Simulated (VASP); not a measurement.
# Mg16O17 (a cell with a defect) in VASP: single point with PBE

Aim: the single point of Mg16O17 (a cell with a defect) with PBE.

Everything below comes from runs of VASP 6.6.1. Logs are shortened: lines on timing, memory, paths and dates and some standing lists are left out, and cuts for length are marked.

**1. The cell of the first run**

The cell holds a defect, 33 atoms: a = 7.369 Å, b = 7.369 Å, c = 7.369 Å, α = 109.47°, β = 109.47°, γ = 109.47°.

**2. Single point, PBE**

File INCAR:

```
SYSTEM = Mg16O17
  ALGO = Normal
  EDIFF = 1E-6
  ENCUT = 750
  GGA = PE
  GGA_COMPAT = .False.
  ISIF = 2
  ISMEAR = -1
  LASPH = .True.
  LCHARG = .True.
  LELF = .True.
  LREAL = Auto
  LVHAR = .True.
  LWAVE = .False.
  NBANDS = 153
  NELM = 120
  PREC = Accurate
  SIGMA = 0.01
```

File KPOINTS:

```
Automatic mesh
0
Gamma
  1 1 1
  0.25 0.25 0.25
```

File POSCAR:

```
Mg16O17
1.0
   -4.2543812300      4.2543812300      4.2543812300
    4.2543812300     -4.2543812300      4.2543812300
    4.2543812300      4.2543812300     -4.2543812300
Mg O
16 17
Direct
   -0.0023702624     -0.0025222234     -0.0008535906
    0.0009188175      0.2530134094      0.7548497246
   -0.0009929764      0.5062110995      0.5079367323
    0.0009478464      0.7530413536      0.2546357370
    0.2551157128      0.0040425385      0.7577188845
    0.2315129855      0.2360229245      0.5022300270
    0.2318320683      0.5006536520      0.2379054545
    0.2551720077      0.7560186373      0.0058583137
    0.4976352343      0.0016008203      0.5034437170
    0.4958977313      0.2466419776      0.2483077898
    0.4975670692      0.5015412077      0.0030917540
    0.5046282606      0.7565066048      0.7582086150
    0.7476214114      0.0048478260      0.2506938007
    0.7477052074      0.2490958009      0.0065185743
    0.7651925918      0.4927743629      0.7763810579
    0.7650234721      0.7747046684      0.4940578633
    0.0015569832      0.0052186202      0.5041917694
   -0.0114329199      0.2470956276      0.2488697986
    0.0014519150      0.5023873942      0.0069388469
    0.0275456039      0.7664495314      0.7682760014
    0.2461061770     -0.0062213513      0.2520395898
    0.2462125379      0.2503845900     -0.0043328275
    0.2509531803      0.5019711174      0.7542544559
    0.2510403845      0.7524768766      0.5037136740
    0.5034146881      0.0041526603      0.0058560807
    0.4983571959      0.2522773447      0.7538911834
    0.4074199998      0.4322618027      0.4341640770
    0.4983180598      0.7520960927      0.2540208415
    0.7532841621      0.0158471929      0.7571150364
    0.7485445774      0.2514668861      0.5048059598
    0.7485466929      0.5031397950      0.2532174344
    0.7532610095      0.7554295975      0.0175393309
    0.6368680552      0.5984705795      0.5999108594
```

Potentials or basis: VASP PAW PBE potentials, release 64 (Mg_sv, O).

Run with:

```
$ cat potpaw_PBE.64/Mg_sv/POTCAR potpaw_PBE.64/O/POTCAR > POTCAR
$ mpirun -np 1 vasp_std > vasp.out
```

OUTCAR:

```text
SYSTEM = Mg16O17
   EDIFF = 1E-6
   ENCUT = 750
   GGA = PE
   ISIF = 2
   ISMEAR = -1
   LASPH = .True.
   LREAL = Auto
   NELM = 120
   PREC = Accurate

 ion  position               nearest neighbor table
   1  0.998  0.997  0.999-  20 2.10
   2  0.001  0.253  0.755-  29 2.07  22 2.08  17 2.12  23 2.13
   3  0.999  0.506  0.508-  20 2.10
   4  0.001  0.753  0.255-  32 2.07  21 2.08  19 2.12  24 2.13
   5  0.255  0.004  0.758-  20 2.03  22 2.10  26 2.11  25 2.11
   6  0.232  0.236  0.502-  27 1.92  17 1.97  23 2.13
   7  0.232  0.501  0.238-  27 1.92  19 1.97  24 2.13
   8  0.255  0.756  0.006-  20 2.03  21 2.10  28 2.11  25 2.11
   9  0.498  0.002  0.503-  21 2.11  29 2.11  24 2.11  30 2.12  28 2.13
  10  0.496  0.247  0.248-  27 2.03  25 2.10
  11  0.498  0.502  0.003-  22 2.11  32 2.11  23 2.11  26 2.12  31 2.13
  12  0.505  0.757  0.758-  33 2.07  25 2.11
  13  0.748  0.005  0.251-  18 2.06  25 2.08  32 2.08  30 2.13
  14  0.748  0.249  0.007-  18 2.06  25 2.08  29 2.08  31 2.13
  15  0.765  0.493  0.776-  33 1.88  19 1.95  26 2.07  30 2.12
  16  0.765  0.775  0.494-  33 1.88  17 1.95  28 2.07  31 2.12
  17  0.002  0.005  0.504-  16 1.95   6 1.97   2 2.12
  18  0.989  0.247  0.249-  13 2.06  14 2.06
  19  0.001  0.502  0.007-  15 1.95   7 1.97   4 2.12
  20  0.028  0.766  0.768-   8 2.03   5 2.03   1 2.10   3 2.10
  21  0.246  0.994  0.252-   4 2.08   8 2.10   9 2.11
  22  0.246  0.250  0.996-   2 2.08   5 2.10  11 2.11
  23  0.251  0.502  0.754-  11 2.11   2 2.13   6 2.13
  24  0.251  0.752  0.504-   9 2.11   7 2.13   4 2.13
  25  0.503  0.004  0.006-  13 2.08  14 2.08  10 2.10   5 2.11   8 2.11  12 2.11
  26  0.498  0.252  0.754-  15 2.07   5 2.11  11 2.12
  27  0.407  0.432  0.434-  33 1.45   6 1.92   7 1.92  10 2.03
  28  0.498  0.752  0.254-  16 2.07   8 2.11   9 2.13
  29  0.753  0.016  0.757-   2 2.07  14 2.08   9 2.11
  30  0.749  0.251  0.505-  15 2.12   9 2.12  13 2.13
  31  0.749  0.503  0.253-  16 2.12  11 2.13  14 2.13
  32  0.753  0.755  0.018-   4 2.07  13 2.08  11 2.11
  33  0.637  0.598  0.600-  27 1.45  16 1.88  15 1.88  12 2.07

  LATTYP: Found a body centered cubic cell.
 ALAT       =     8.5087624600

  Lattice vectors:

 A1 = (  -4.2543812300,   4.2543812300,   4.2543812300)
 A2 = (   4.2543812300,  -4.2543812300,   4.2543812300)
 A3 = (   4.2543812300,   4.2543812300,  -4.2543812300)

Analysis of symmetry for initial positions (statically):
=====================================================================
 Subroutine PRICEL returns:
 Original cell was already a primitive cell.

 Routine SETGRP: Setting up the symmetry group for a
 body centered cubic supercell.

 Subroutine GETGRP returns: Found  1 space group operations
 (whereof  1 operations were pure point group operations)
 out of a pool of 48 trial point group operations.

The static configuration has the point symmetry C_1 .

Analysis of symmetry for dynamics (positions and initial velocities):
=====================================================================
 Subroutine PRICEL returns:
 Original cell was already a primitive cell.

 Routine SETGRP: Setting up the symmetry group for a
 body centered cubic supercell.

 Subroutine GETGRP returns: Found  1 space group operations
 (whereof  1 operations were pure point group operations)
 out of a pool of 48 trial point group operations.

The dynamic configuration has the point symmetry C_1 .

 Subroutine INISYM returns: Found  1 space group operations
 (whereof  1 operations are pure point group operations),
 and found     1 'primitive' translations

----------------------------------------------------------------------------------------

                                     Primitive cell

  volume of cell :     308.0131

  direct lattice vectors                    reciprocal lattice vectors
    -4.254381230  4.254381230  4.254381230     0.000000000  0.117525904  0.117525904
     4.254381230 -4.254381230  4.254381230     0.117525904  0.000000000  0.117525904
     4.254381230  4.254381230 -4.254381230     0.117525904  0.117525904  0.000000000

  length of vectors
     7.368804445  7.368804445  7.368804445     0.166206727  0.166206727  0.166206727

  position of ions in fractional coordinates (direct lattice)
     0.997629738  0.997477777  0.999146409
     0.000918818  0.253013409  0.754849725
     0.999007024  0.506211099  0.507936732
     0.000947846  0.753041354  0.254635737
     0.255115713  0.004042539  0.757718885
     0.231512985  0.236022924  0.502230027
[... 25 lines left out ...]
     0.753261010  0.755429597  0.017539331
     0.636868055  0.598470580  0.599910859

  ion indices of the primitive-cell ions
   primitive index   ion index
                 1           1
                 2           2
                 3           3
                 4           4
                 5           5
                 6           6
[... 25 lines left out ...]
                32          32
                33          33

----------------------------------------------------------------------------------------

 KPOINTS: Automatic mesh

Automatic generation of k-mesh.
 Grid dimensions read from file:
 generate k-points for:    1    1    1

 Generating k-lattice:

  Cartesian coordinates                     Fractional coordinates (reciprocal lattice)
     0.000000000  0.117525904  0.117525904     1.000000000  0.000000000  0.000000000
     0.117525904  0.000000000  0.117525904     0.000000000  1.000000000  0.000000000
     0.117525904  0.117525904  0.000000000     0.000000000  0.000000000  1.000000000

  Length of vectors
     0.166206727  0.166206727  0.166206727

  Shift w.r.t. Gamma in fractional coordinates (k-lattice)
     0.250000000  0.250000000  0.250000000

 Subroutine IBZKPT returns following result:
 ===========================================

 Found      1 irreducible k-points:

 Following reciprocal coordinates:
            Coordinates               Weight
  0.250000  0.250000  0.250000      2.000000
   k-points           NKPTS =      1   k-points in BZ     NKDIM =      1   number of bands    NBANDS=    153
   number of dos      NEDOS =    301   number of ions     NIONS =     33
   total plane-waves  NPLWV = 343000
   dimension x,y,z NGX =    70 NGY =   70 NGZ =   70
   dimension x,y,z NGXF=   140 NGYF=  140 NGZF=  140
   ions per type =              16  17
   NGX,Y,Z   is equivalent  to a cutoff of  15.79, 15.79, 15.79 a.u.
   NGXF,Y,Z  is equivalent  to a cutoff of  31.59, 31.59, 31.59 a.u.
 SYSTEM =  Mg16O17
   PREC   = accura    normal or accurate (medium, high low for compatibility)
   ISTART =      0    job   : 0-new  1-cont  2-samecut
   ICHARG =      2    charge: 1-file 2-atom 10-const
   ISPIN  =      1    spin polarized calculation?
   LNONCOLLINEAR =      F non collinear calculations
   LSORBIT =      F    spin-orbit coupling
   LASPH  =      T    aspherical Exc in radial PAW
   ENCUT  =  750.0 eV  55.12 Ry    7.42 a.u.  16.45 16.45 16.45*2*pi/ulx,y,z
   NELM   =    120;   NELMIN=  2; NELMDL= -5     # of ELM steps
   EDIFF  = 0.1E-05   stopping-criterion for ELM
   LREAL  =      T    real-space projection
   EDIFFG = 0.1E-04   stopping-criterion for IOM
   NSW    =      0    number of steps for IOM
   IBRION =     -1    ionic relax: 0-MD 1-quasi-New 2-CG
   NFREE  =      0    steps in history (QN), initial steepest desc. (CG)
   ISIF   =      2    stress and relaxation
   ISYM   =      2    0-nonsym 1-usesym 2-fastsym
   POTIM  = 0.5000    time-step for ionic-motion
   TEBEG  =    0.0;   TEEND  =   0.0 temperature during run
   PSTRESS=    0.0 pullay stress
   NELECT =     262.0000    total number of electrons
   NUPDOWN=      -1.0000    fix difference up-down
   EMIN   =  10.00;   EMAX   =-10.00  energy-range for DOS
   EFERMI =   0.00;   METHOD = LEGACY
   ISMEAR =    -1;   SIGMA  =   0.01  broadening in eV -4-tet -1-fermi 0-gaus
   EFERMI_NEDOS =   21; number of points for ismear=-14 and -15
   IALGO  =     38    algorithm
   IMIX   =      4    mixing-type and parameters
     AMIX     =   0.40;   BMIX     =  1.00
     AMIX_MAG =   1.60;   BMIX_MAG =  1.00
  volume/ion in A,a.u.               =       9.33        62.99
  Fermi-wavevector in a.u.,A,eV,Ry     =   1.551144  2.931238 32.736278  2.406049
  Thomas-Fermi vector in A             =   2.655706
   LORBIT       =      0    0 simple, 1 ext, 2 COOP (PROOUT), +10 PAW based schemes
   GGA     = PE    functional components
   LHFCALC =     F    Hartree Fock is set to
   AEXX    =    0.0000 exact exchange contribution
   IVDW    =     0    specifies the selected vdW correction
   LEPSILON=     F    determine dielectric tensor
   LRPA    =     F    only Hartree local field effects (RPA)
 non-spin polarized calculation
  energy-cutoff  :      750.00
  volume of cell :      308.01
 maximum number of plane-waves:     14384
 NGX is ok and might be reduce to    70
   NGX = 33   NGY = 33   NGZ = 33

 number of electron     262.0000010 magnetization

 Free energy of the ion-electron system (eV)
  ---------------------------------------------------
  ext. energy  EPLUGINS =         0.00000000
  ---------------------------------------------------
  free energy    TOTEN  =      -192.31596799 eV

  energy without entropy =     -192.31596799  energy(sigma->0) =     -192.31596799

 E-fermi :   3.5179     XC(G=0): -11.3591

 val. band max:        3.2638440961   @ k =   0.2500   0.2500   0.2500
 cond. band min:       8.3567288658   @ k =   0.2500   0.2500   0.2500
 fundamental gap:      5.0928847698
 Fermi energy:         3.5179095471

 k-point     1 :       0.2500    0.2500    0.2500
  band No.  band energies     occupation
      1     -69.7176      2.00000
      2     -69.6058      2.00000
      3     -69.4552      2.00000
      4     -69.4550      2.00000
      5     -69.4497      2.00000
      6     -69.4304      2.00000
[... 135 lines left out ...]
    142      12.3937      0.00000
    143      12.4643      0.00000
 [bands above 143 left out]

------------------------ aborting loop because EDIFF is reached ----------------------------------------

  FORCE on cell =-STRESS in cart. coord.  units (eV):
  Direction    XX          YY          ZZ          XY          YZ          ZX
  --------------------------------------------------------------------------------------
  -------------------------------------------------------------------------------------
  Total        8.0154813     15.2775987     15.3127752      2.4722176      1.0538974      2.4658792
  in kB       41.6937526     79.4687677     79.6517437     12.8596183      5.4820085     12.8266481
  external PRESSURE =      66.9380880 kB  Pullay stress =       0.0000000 kB

 VOLUME and BASIS-vectors are now :
 -----------------------------------------------------------------------------
  energy-cutoff  :      750.00
  volume of cell :      308.01
      direct lattice vectors                 reciprocal lattice vectors
    -4.254381230  4.254381230  4.254381230     0.000000000  0.117525904  0.117525904
     4.254381230 -4.254381230  4.254381230     0.117525904  0.000000000  0.117525904
     4.254381230  4.254381230 -4.254381230     0.117525904  0.117525904  0.000000000

 POSITION                                       TOTAL-FORCE (eV/Angst)
 -----------------------------------------------------------------------------------
      4.25010      4.25140      4.23720         0.036658      0.035552      0.033750
      4.28392      2.13891     -2.13109         0.000147      0.010557      0.016061
      0.06441      4.25750      4.24282        -0.028624      0.029964      0.030419
      4.28301     -2.11638      2.12444         0.004029      0.017528      0.007981
      2.15546      4.29179     -2.12107        -0.002394      0.018310     -0.023753
      2.15586      2.11749     -0.14760         0.008536      0.053564     -0.044358
[... 25 lines left out ...]
      0.08385      0.06539      6.34393         0.006475      0.034558      0.036696
      2.38889      2.71561      2.70335         0.265344     -0.339411     -0.361003
 -----------------------------------------------------------------------------------
    total drift:                                0.003217      0.005667      0.023845

  FREE ENERGIE OF THE ION-ELECTRON SYSTEM (eV)
  ---------------------------------------------------
  free  energy   TOTEN  =      -192.3159679914 eV

  energy  without entropy=     -192.3159679914  energy(sigma->0) =     -192.31596799
```

It took 4.2 min on 1 thread of AMD EPYC 7R43 (Zen 3), shared host; peak memory 0.61 GiB.

What came out:

```
Free energy            : -192.3160 eV
Pressure               : 6.7 GPa
Largest force          : 0.562 eV/Å
Band gap on the k mesh : 5.09 eV
```

Forces in eV/Å, atoms in the order of the input:
```
Mg   0.037  0.036  0.034
Mg   0.000  0.011  0.016
Mg  -0.029  0.030  0.030
Mg   0.004  0.018  0.008
Mg  -0.002  0.018 -0.024
Mg   0.009  0.054 -0.044
Mg   0.009 -0.052  0.041
Mg  -0.003 -0.023  0.017
Mg   0.000  0.031  0.036
Mg  -0.104  0.000 -0.005
Mg   0.006  0.038  0.032
Mg   0.086  0.032  0.033
Mg   0.003  0.046 -0.013
Mg   0.002 -0.009  0.041
Mg   0.004  0.008  0.181
Mg   0.008  0.190  0.004
O   -0.013  0.019  0.000
O   -0.006 -0.003  0.002
O   -0.003  0.005  0.024
O    0.005 -0.094 -0.084
O   -0.032  0.025  0.001
O   -0.038 -0.006  0.025
O   -0.013  0.024  0.041
O   -0.009  0.046  0.014
O   -0.007  0.003  0.003
O    0.011  0.010  0.066
O   -0.264 -0.276 -0.259
O    0.006  0.053  0.024
O    0.008  0.034  0.044
O    0.030 -0.009  0.048
O    0.024  0.046 -0.013
O    0.006  0.035  0.037
O    0.265 -0.339 -0.361
```

Caveat: the k points lie up to 1.04 Å⁻¹ apart.
